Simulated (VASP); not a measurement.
# Ta2O5 (P1) in VASP: settings compared

Aim: see how the results for Ta2O5 move with the level of theory and the settings. Levels: PBEsol, LDA. Tasks: single point.

Program: VASP 6.6.1. These are calculated values, not measurements. Logs are shortened: lines on timing, memory, paths and dates and some standing lists are left out, and cuts for length are marked.

## 1. The cell of the first run

The typed cell holds 7 atoms: a = 3.401 Å, b = 3.860 Å, c = 8.212 Å, α = 90.75°, β = 94.89°, γ = 90.12°.

## 2. Single point, PBEsol

INCAR

```
SYSTEM = Ta2O5
PREC = Accurate
ENCUT = 600
EDIFF = 1E-6
ISMEAR = 0
SIGMA = 0.01
LREAL = .FALSE.
LASPH = .TRUE.
NELM = 120
ALGO = Normal
ISIF = 2
LWAVE = .FALSE.
LCHARG = .TRUE.
GGA = PS
LELF = .TRUE.
LVHAR = .TRUE.
NBANDS = 35
GGA_COMPAT = .FALSE.
```

KPOINTS

```
Automatic mesh
0
G
  4 4 2
  0 0 0
```

POSCAR

```
Ta2O5
1.0
    3.4007806779      0.0000000000      0.0000000000
   -0.0080609508      3.8602487442      0.0000000000
   -0.6998625593     -0.1082902230      8.1817118196
Ta O
2 5
Direct
    0.5112870000      0.9962310000      0.5382610000
    0.9072620000      0.0085620000      0.9801510000
    0.5802890000      0.0003440000      0.7739940000
    0.9828890000      0.9861870000      0.4301210000
    0.4724740000      0.0085800000      0.1014310000
    0.4936770000      0.4934820000      0.5479100000
    0.9921220000      0.5066140000      0.9581320000
```

Potentials or basis: VASP PAW PBE potentials, release 64 (Ta_pv, O).

The run is started by

```
$ cat potpaw_PBE.64/Ta_pv/POTCAR potpaw_PBE.64/O/POTCAR > POTCAR
$ mpirun -np 1 vasp_std > vasp.out
```

OUTCAR:

```text
SYSTEM = Ta2O5
   PREC = Accurate
   ENCUT = 600
   EDIFF = 1E-6
   ISMEAR = 0
   LREAL = .FALSE.
   LASPH = .TRUE.
   NELM = 120
   ISIF = 2
   GGA = PS

 ion  position               nearest neighbor table
   1  0.511  0.996  0.538-   4 1.90   6 1.92   3 1.93   4 1.94   6 1.94
   2  0.907  0.009  0.980-   5 1.85   3 1.94   7 1.96   7 1.97   5 2.09
   3  0.580  0.000  0.774-   1 1.93   2 1.94
   4  0.983  0.986  0.430-   1 1.90   1 1.94
   5  0.472  0.009  0.101-   2 1.85   2 2.09
   6  0.494  0.493  0.548-   1 1.92   1 1.94
   7  0.992  0.507  0.958-   2 1.96   2 1.97

  LATTYP: Found a triclinic cell.
 ALAT       =     8.6166753307
 B/A-ratio  =     0.3946743433
 C/A-ratio  =     0.4479984463
 COS(alpha) =     0.0020881901
 COS(beta)  =     0.0132220390
 COS(gamma) =     0.3134524645

  Lattice vectors:

 A1 = (  -2.7009181186,   0.1082902230,  -8.1817118196)
 A2 = (  -3.4007806779,   0.0000000000,   0.0000000000)
 A3 = (  -0.0080609508,   3.8602487442,   0.0000000000)

Analysis of symmetry for initial positions (statically):
=====================================================================
 Subroutine PRICEL returns:
 Original cell was already a primitive cell.

 Routine SETGRP: Setting up the symmetry group for a
 triclinic supercell.

 Subroutine GETGRP returns: Found  1 space group operations
 (whereof  1 operations were pure point group operations)
 out of a pool of  2 trial point group operations.

The static configuration has the point symmetry C_1 .

Analysis of symmetry for dynamics (positions and initial velocities):
=====================================================================
 Subroutine PRICEL returns:
 Original cell was already a primitive cell.

 Routine SETGRP: Setting up the symmetry group for a
 triclinic supercell.

 Subroutine GETGRP returns: Found  1 space group operations
 (whereof  1 operations were pure point group operations)
 out of a pool of  2 trial point group operations.

The dynamic configuration has the point symmetry C_1 .

 Subroutine INISYM returns: Found  1 space group operations
 (whereof  1 operations are pure point group operations),
 and found     1 'primitive' translations

----------------------------------------------------------------------------------------

                                     Primitive cell

  volume of cell :     107.4084

  direct lattice vectors                    reciprocal lattice vectors
     3.400780678  0.000000000  0.000000000     0.294050130  0.000614034  0.025161137
    -0.008060951  3.860248744  0.000000000     0.000000000  0.259050664  0.003428702
    -0.699862559 -0.108290223  8.181711820     0.000000000  0.000000000  0.122223811

  length of vectors
     3.400780678  3.860257161  8.212304346     0.295125293  0.259073353  0.122223811

  position of ions in fractional coordinates (direct lattice)
     0.511287000  0.996231000  0.538261000
     0.907262000  0.008562000  0.980151000
     0.580289000  0.000344000  0.773994000
     0.982889000  0.986187000  0.430121000
     0.472474000  0.008580000  0.101431000
     0.493677000  0.493482000  0.547910000
     0.992122000  0.506614000  0.958132000

  ion indices of the primitive-cell ions
   primitive index   ion index
                 1           1
                 2           2
                 3           3
                 4           4
                 5           5
                 6           6
                 7           7

----------------------------------------------------------------------------------------

 KPOINTS: Automatic mesh

Automatic generation of k-mesh.
 Grid dimensions read from file:
 generate k-points for:    4    4    2

 Generating k-lattice:

  Cartesian coordinates                     Fractional coordinates (reciprocal lattice)
     0.073512532  0.000153508  0.006290284     0.250000000  0.000000000  0.000000000
     0.000000000  0.064762666  0.000857176     0.000000000  0.250000000 -0.000000000
     0.000000000  0.000000000  0.061111906     0.000000000  0.000000000  0.500000000

  Length of vectors
     0.073781323  0.064768338  0.061111906

  Shift w.r.t. Gamma in fractional coordinates (k-lattice)
     0.000000000  0.000000000  0.000000000

 Subroutine IBZKPT returns following result:
 ===========================================

 Found     20 irreducible k-points:

 Following reciprocal coordinates:
            Coordinates               Weight
  0.000000  0.000000  0.000000      1.000000
  0.250000  0.000000  0.000000      2.000000
  0.500000  0.000000  0.000000      1.000000
  0.000000  0.250000  0.000000      2.000000
  0.250000  0.250000 -0.000000      2.000000
  0.500000  0.250000  0.000000      2.000000
[... 12 lines left out ...]
  0.250000  0.500000  0.500000      2.000000
  0.500000  0.500000  0.500000      1.000000
   k-points           NKPTS =     20   k-points in BZ     NKDIM =     20   number of bands    NBANDS=     35
[... 33 lines left out ...]
   EFERMI_NEDOS =   21; number of points for ismear=-14 and -15
   IALGO  =     38    algorithm
   IMIX   =      4    mixing-type and parameters
     AMIX     =   0.40;   BMIX     =  1.00
     AMIX_MAG =   1.60;   BMIX_MAG =  1.00
  volume/ion in A,a.u.               =      15.34       103.55
  Fermi-wavevector in a.u.,A,eV,Ry     =   1.285474  2.429193 22.482852  1.652443
  Thomas-Fermi vector in A             =   2.417606
   LORBIT       =      0    0 simple, 1 ext, 2 COOP (PROOUT), +10 PAW based schemes
   GGA     = PS    functional components
   LHFCALC =     F    Hartree Fock is set to
   AEXX    =    0.0000 exact exchange contribution
   IVDW    =     0    specifies the selected vdW correction
   LEPSILON=     F    determine dielectric tensor
   LRPA    =     F    only Hartree local field effects (RPA)
 non-spin polarized calculation
 Gauss-broadening in eV      SIGMA  =   0.01
  energy-cutoff  :      600.00
  volume of cell :      107.41
 maximum number of plane-waves:      3610
   NGX = 13   NGY = 15   NGZ = 33

 number of electron      52.0000003 magnetization

 Free energy of the ion-electron system (eV)
  ---------------------------------------------------
  ext. energy  EPLUGINS =         0.00000000
  ---------------------------------------------------
  free energy    TOTEN  =       -69.94901227 eV

  energy without entropy =      -69.94901227  energy(sigma->0) =      -69.94901227

 E-fermi :   0.1519     XC(G=0):  -9.5915

 val. band max:        0.0977596978   @ k =   0.0000   0.5000   0.0000
 cond. band min:       2.5876695004   @ k =   0.2500   0.0000   0.5000
 fundamental gap:      2.4899098026
 Fermi energy:         0.1519291487

 k-point     1 :       0.0000    0.0000    0.0000
  band No.  band energies     occupation
      1     -34.3946      2.00000
      2     -34.2720      2.00000
      3     -34.1562      2.00000
      4     -34.1115      2.00000
      5     -34.0456      2.00000
      6     -33.9879      2.00000
[... 27 lines left out ...]
     34       7.4179      0.00000
     35       7.9015      0.00000

 k-point     2 :       0.2500    0.0000    0.0000
  band No.  band energies     occupation
      1     -34.3915      2.00000
      2     -34.3089      2.00000
      3     -34.2707      2.00000
      4     -34.2124      2.00000
      5     -34.0384      2.00000
      6     -33.9801      2.00000
[... 27 lines left out ...]
     34       6.6676      0.00000
     35       7.0638      0.00000

 k-point     3 :       0.5000    0.0000    0.0000
  band No.  band energies     occupation
      1     -34.4476      2.00000
      2     -34.4208      2.00000
      3     -34.3323      2.00000
      4     -34.2232      2.00000
      5     -34.0312      2.00000
      6     -33.9722      2.00000
[... 27 lines left out ...]
     34       5.9318      0.00000
     35       8.3555      0.00000
[... 571 lines left out ...]
 k-point    19 :       0.2500    0.5000    0.5000
  band No.  band energies     occupation
      1     -34.3861      2.00000
      2     -34.3038      2.00000
      3     -34.2659      2.00000
      4     -34.2074      2.00000
      5     -34.1521      2.00000
      6     -34.1056      2.00000
[... 27 lines left out ...]
     34       6.7425      0.00000
     35       8.1850      0.00000

 k-point    20 :       0.5000    0.5000    0.5000
  band No.  band energies     occupation
      1     -34.4419      2.00000
      2     -34.4150      2.00000
      3     -34.3276      2.00000
      4     -34.2180      2.00000
      5     -34.1438      2.00000
      6     -34.0968      2.00000
[... 27 lines left out ...]
     34       6.4595      0.00000
     35       9.6751      0.00000

------------------------ aborting loop because EDIFF is reached ----------------------------------------

  FORCE on cell =-STRESS in cart. coord.  units (eV):
  Direction    XX          YY          ZZ          XY          YZ          ZX
  --------------------------------------------------------------------------------------
  -------------------------------------------------------------------------------------
  Total       -3.0280285     -3.5618768     -2.6389260      0.0419999     -0.0340862     -0.1773023
  in kB      -45.1681644    -53.1314153    -39.3640430      0.6264994     -0.5084534     -2.6447638
  external PRESSURE =     -45.8878742 kB  Pullay stress =       0.0000000 kB

 VOLUME and BASIS-vectors are now :
 -----------------------------------------------------------------------------
  energy-cutoff  :      600.00
  volume of cell :      107.41
      direct lattice vectors                 reciprocal lattice vectors
     3.400780678  0.000000000  0.000000000     0.294050130  0.000614034  0.025161137
    -0.008060951  3.860248744  0.000000000     0.000000000  0.259050664  0.003428702
    -0.699862559 -0.108290223  8.181711820     0.000000000  0.000000000  0.122223811

 POSITION                                       TOTAL-FORCE (eV/Angst)
 -----------------------------------------------------------------------------------
      1.35404      3.78741      4.40390         0.064387     -0.043888      0.279488
      2.39936     -0.07309      8.01931        -0.096666     -0.039831     -0.111500
      1.43174     -0.08249      6.33260         0.228034     -0.004081     -0.185156
      3.03361      3.76035      3.51913         0.037594      0.061563      0.255250
      1.53572      0.02214      0.82988        -0.043157      0.051013     -0.295181
      1.29145      1.84563      4.48284        -0.039747     -0.005105     -0.089891
      2.69934      1.85190      7.83916        -0.150445     -0.019672      0.146991
 -----------------------------------------------------------------------------------
    total drift:                                0.000251      0.000243     -0.000857

  FREE ENERGIE OF THE ION-ELECTRON SYSTEM (eV)
  ---------------------------------------------------
  free  energy   TOTEN  =       -69.9490122719 eV

  energy  without entropy=      -69.9490122719  energy(sigma->0) =      -69.94901227
```

Run time: 2.7 min. Hardware: 1 thread of Oxide Virtual Turin-like, shared host; peak memory 0.24 GiB.

Results:

* Free energy: -69.9490 eV
* Pressure: -4.6 GPa
* Largest force: 0.303 eV/Å
* Band gap on the k mesh: 2.49 eV (least direct gap 2.81 eV)

Forces on the atoms (eV/Å):
```
Ta   0.064 -0.044  0.279
Ta  -0.097 -0.040 -0.112
O    0.228 -0.004 -0.185
O    0.038  0.062  0.255
O   -0.043  0.051 -0.295
O   -0.040 -0.005 -0.090
O   -0.150 -0.020  0.147
```

Stress tensor (GPa, compression positive):
```
-4.52  0.06 -0.26
 0.06 -5.31 -0.05
-0.26 -0.05 -3.94
```

Caveat: the k points lie up to 0.46 Å⁻¹ apart; the PAW data sets were made with another functional, which shifts forces and pressure a little; spin-orbit coupling is left out, which moves the levels of the heavy elements.

## 3. Single point, PBEsol

INCAR

```
ALGO = Normal ; EDIFF = 1E-6
ENCUT = 600 ; GGA = PS
GGA_COMPAT = F ; ISIF = 2
ISMEAR = 0 ; LASPH = T
LCHARG = F ; LREAL = F
LWAVE = F ; NBANDS = 35
NELM = 120 ; PREC = Accurate
SIGMA = 0.01
```

KPOINTS

```
k-points
0
Gamma
  4 4 2
```

POSCAR is that of step 2.

Potentials or basis: VASP PAW PBE potentials, release 64 (Ta_pv, O).

The run is started by

```
$ cat potpaw_PBE.64/Ta_pv/POTCAR potpaw_PBE.64/O/POTCAR > POTCAR
$ mpirun -np 1 vasp_std > vasp.out
```

Run time: 4 min. Hardware: 1 thread of Oxide Virtual Turin-like, shared host; peak memory 0.24 GiB.

The run converged. Its results:

```
Free energy            : -69.9490 eV
Pressure               : -4.6 GPa
Largest force          : 0.303 eV/Å
Band gap on the k mesh : 2.49 eV (least direct gap 2.81 eV)
```

Forces in eV/Å, atoms in the order of the input:
```
Ta   0.064 -0.044  0.279
Ta  -0.097 -0.040 -0.112
O    0.228 -0.004 -0.185
O    0.038  0.062  0.255
O   -0.043  0.051 -0.295
O   -0.040 -0.005 -0.090
O   -0.150 -0.020  0.147
```

Stress tensor (GPa, compression positive):
```
-4.52  0.06 -0.26
 0.06 -5.31 -0.05
-0.26 -0.05 -3.94
```

Levels at points of the mesh, in eV from the valence-band top:
```csv
k point,band 22,band 23,band 24,band 25,band 26,band 27,band 28,band 29,band 30,band 31
"(0.00, 0.00, 0.00)",-1.44,-1.10,-0.81,-0.72,-0.69,2.89,3.15,4.09,4.49,4.83
"(0.50, 0.00, 0.00)",-1.30,-1.12,-1.11,-0.84,-0.83,2.52,2.99,3.75,3.98,4.35
"(0.00, 0.50, 0.00)",-2.22,-1.63,-1.58,-0.90,0.00,4.40,5.19,5.58,5.78,5.99
"(0.50, 0.50, 0.00)",-1.95,-1.50,-0.81,-0.30,-0.05,2.93,4.07,4.27,5.23,5.57
"(0.00, 0.00, 0.50)",-1.42,-1.10,-0.80,-0.73,-0.70,2.89,3.16,4.37,4.51,4.81
"(0.50, 0.00, 0.50)",-1.27,-1.16,-1.13,-0.81,-0.79,2.51,2.85,3.73,4.08,4.38
"(0.00, 0.50, 0.50)",-2.15,-1.67,-1.55,-0.93,-0.01,4.49,5.19,5.59,5.79,5.94
"(0.50, 0.50, 0.50)",-1.87,-1.62,-0.89,-0.32,0.00,2.81,4.07,4.41,5.23,5.58
```

Caveat: the k points lie up to 0.46 Å⁻¹ apart; the PAW data sets were made with another functional, which shifts forces and pressure a little; spin-orbit coupling is left out, which moves the levels of the heavy elements. A k mesh can miss the band edges.

## 4. Single point, PBEsol

INCAR

```
ALGO = Normal
EDIFF = 1E-6
ENCUT = 600
GGA = PS
GGA_COMPAT = F
ISIF = 2
ISMEAR = -1
LASPH = T
LCHARG = F
LREAL = F
LWAVE = F
NBANDS = 35
NELM = 120
PREC = Accurate
SIGMA = 0.02
```

KPOINTS

```
k-points
0
Gamma
  8 6 4
```

POSCAR is that of step 3.

The run is started by

```
$ cat potpaw_PBE.64/Ta_pv/POTCAR potpaw_PBE.64/O/POTCAR > POTCAR
$ mpirun -np 1 vasp_std > vasp.out
```

Wall time 16 min (1 thread of Oxide Virtual Turin-like, shared host); peak memory 0.45 GiB.

It converged, with:

| Property | Result |
| --- | --- |
| Free energy | -69.9543 eV |
| Pressure | -4.6 GPa |
| Largest force | 0.376 eV/Å |
| Band gap on the k mesh | 2.49 eV (least direct gap 2.81 eV) |

Forces on the atoms (eV/Å):
```
Ta   0.020 -0.045  0.373
Ta  -0.125 -0.040 -0.106
O    0.227 -0.004 -0.184
O    0.035  0.061  0.222
O   -0.031  0.052 -0.302
O    0.006 -0.003 -0.147
O   -0.133 -0.019  0.144
```

Stress tensor (GPa, compression positive):
```
-4.61  0.06 -0.25
 0.06 -5.26 -0.05
-0.25 -0.05 -3.86
```

Levels at points of the mesh, in eV from the valence-band top:
```tsv
k point	band 22	band 23	band 24	band 25	band 26	band 27	band 28	band 29	band 30	band 31
(0.00, 0.00, 0.00)	-1.44	-1.10	-0.81	-0.72	-0.68	2.90	3.15	4.09	4.49	4.83
(0.50, 0.00, 0.00)	-1.30	-1.12	-1.11	-0.84	-0.83	2.52	2.99	3.76	3.99	4.35
(0.00, 0.50, 0.00)	-2.22	-1.63	-1.57	-0.90	0.00	4.40	5.19	5.58	5.79	5.99
(0.50, 0.50, 0.00)	-1.95	-1.50	-0.81	-0.30	-0.05	2.93	4.07	4.27	5.23	5.57
(0.00, 0.00, 0.50)	-1.42	-1.10	-0.80	-0.73	-0.69	2.89	3.16	4.37	4.51	4.81
(0.50, 0.00, 0.50)	-1.27	-1.17	-1.13	-0.81	-0.79	2.51	2.85	3.73	4.09	4.38
(0.00, 0.50, 0.50)	-2.15	-1.67	-1.55	-0.93	-0.01	4.49	5.19	5.59	5.79	5.95
(0.50, 0.50, 0.50)	-1.86	-1.62	-0.89	-0.32	0.00	2.81	4.08	4.42	5.23	5.58
```

Caveat: the cell stands under tension; the PAW data sets were made with another functional, which shifts forces and pressure a little; spin-orbit coupling is left out, which moves the levels of the heavy elements. A k mesh can miss the band edges.

## 5. Single point, LDA

INCAR

```
SYSTEM = Ta2O5
PREC = Accurate
ENCUT = 600
EDIFF = 1E-6
ISMEAR = 0
SIGMA = 0.01
LREAL = .False.
LASPH = .True.
NELM = 120
ALGO = Normal
ISIF = 2
LWAVE = .False.
LCHARG = .False.
NBANDS = 35
GGA_COMPAT = .False.
```

KPOINTS

```
regular mesh
0
Gamma
  8 6 4
  0 0 0
```

POSCAR is that of step 4.

Potentials or basis: VASP PAW LDA potentials, release 64 (Ta_pv, O).

The run is started by

```
$ cat potpaw_LDA.64/Ta_pv/POTCAR potpaw_LDA.64/O/POTCAR > POTCAR
$ mpirun -np 1 vasp_std > vasp.out
```

Wall time 13 min (1 thread of Oxide Virtual Turin-like, shared host); peak memory 0.42 GiB.

Results (log left out):

- Free energy: -72.7858 eV
- Pressure: -8.2 GPa
- Largest force: 0.586 eV/Å
- Band gap on the k mesh: 2.42 eV (least direct gap 2.75 eV)

Forces on the atoms (eV/Å):
```
Ta   0.024 -0.046  0.350
Ta  -0.219 -0.041 -0.091
O    0.309 -0.002 -0.194
O    0.021  0.068  0.484
O    0.040  0.052 -0.582
O    0.020 -0.009 -0.141
O   -0.194 -0.022  0.173
```

Stress tensor (GPa, compression positive):
```
-8.39  0.06 -0.38
 0.06 -9.16 -0.04
-0.38 -0.04 -7.20
```

Levels at points of the mesh, in eV from the valence-band top:
```tsv
k point	band 23	band 24	band 25	band 26	band 27	band 28	band 29	band 30
(0.00, 0.00, 0.00)	-1.10	-0.82	-0.73	-0.69	2.83	3.09	3.99	4.44
(0.50, 0.00, 0.00)	-1.14	-1.11	-0.85	-0.84	2.46	2.93	3.70	3.92
(0.00, 0.50, 0.00)	-1.63	-1.59	-0.90	0.00	4.32	5.13	5.53	5.73
(0.50, 0.50, 0.00)	-1.49	-0.81	-0.30	-0.05	2.87	4.00	4.19	5.17
(0.00, 0.00, 0.50)	-1.11	-0.81	-0.74	-0.70	2.83	3.10	4.29	4.45
(0.50, 0.00, 0.50)	-1.18	-1.12	-0.81	-0.80	2.45	2.78	3.67	4.02
(0.00, 0.50, 0.50)	-1.67	-1.56	-0.94	-0.01	4.41	5.13	5.54	5.74
(0.50, 0.50, 0.50)	-1.62	-0.90	-0.32	0.00	2.74	4.01	4.36	5.18
```

Caveat: the cell stands under tension; spin-orbit coupling is left out, which moves the levels of the heavy elements.

## 6. The runs side by side

| level | potentials or basis | k mesh | smearing | gap on the mesh (eV) | pressure (GPa) | largest force (eV/Å) |
| --- | --- | --- | --- | --- | --- | --- |
| PBEsol | VASP PAW PBE potentials, release 64 (Ta_pv, O) | 4 × 4 × 2 | gaussian 0.01 eV | 2.49 | -4.6 | 0.30 |
| PBEsol | VASP PAW PBE potentials, release 64 (Ta_pv, O) | 8 × 6 × 4 | fermi-dirac 0.02 eV | 2.49 | -4.6 | 0.38 |
| LDA | VASP PAW LDA potentials, release 64 (Ta_pv, O) | 8 × 6 × 4 | gaussian 0.01 eV | 2.42 | -8.2 | 0.59 |

Alike in all rows: task single point; no spin polarisation; cell as given; cutoff (eV) 600.

Caveats: some runs use coarse meshes; spin-orbit coupling is left out, which moves the levels of the heavy elements; the PAW data sets were made with another functional, which shifts forces and pressure a little (at least some runs); the cell stands under tension (at least some runs).

Absolute energies hang on the potentials; compare differences alone.
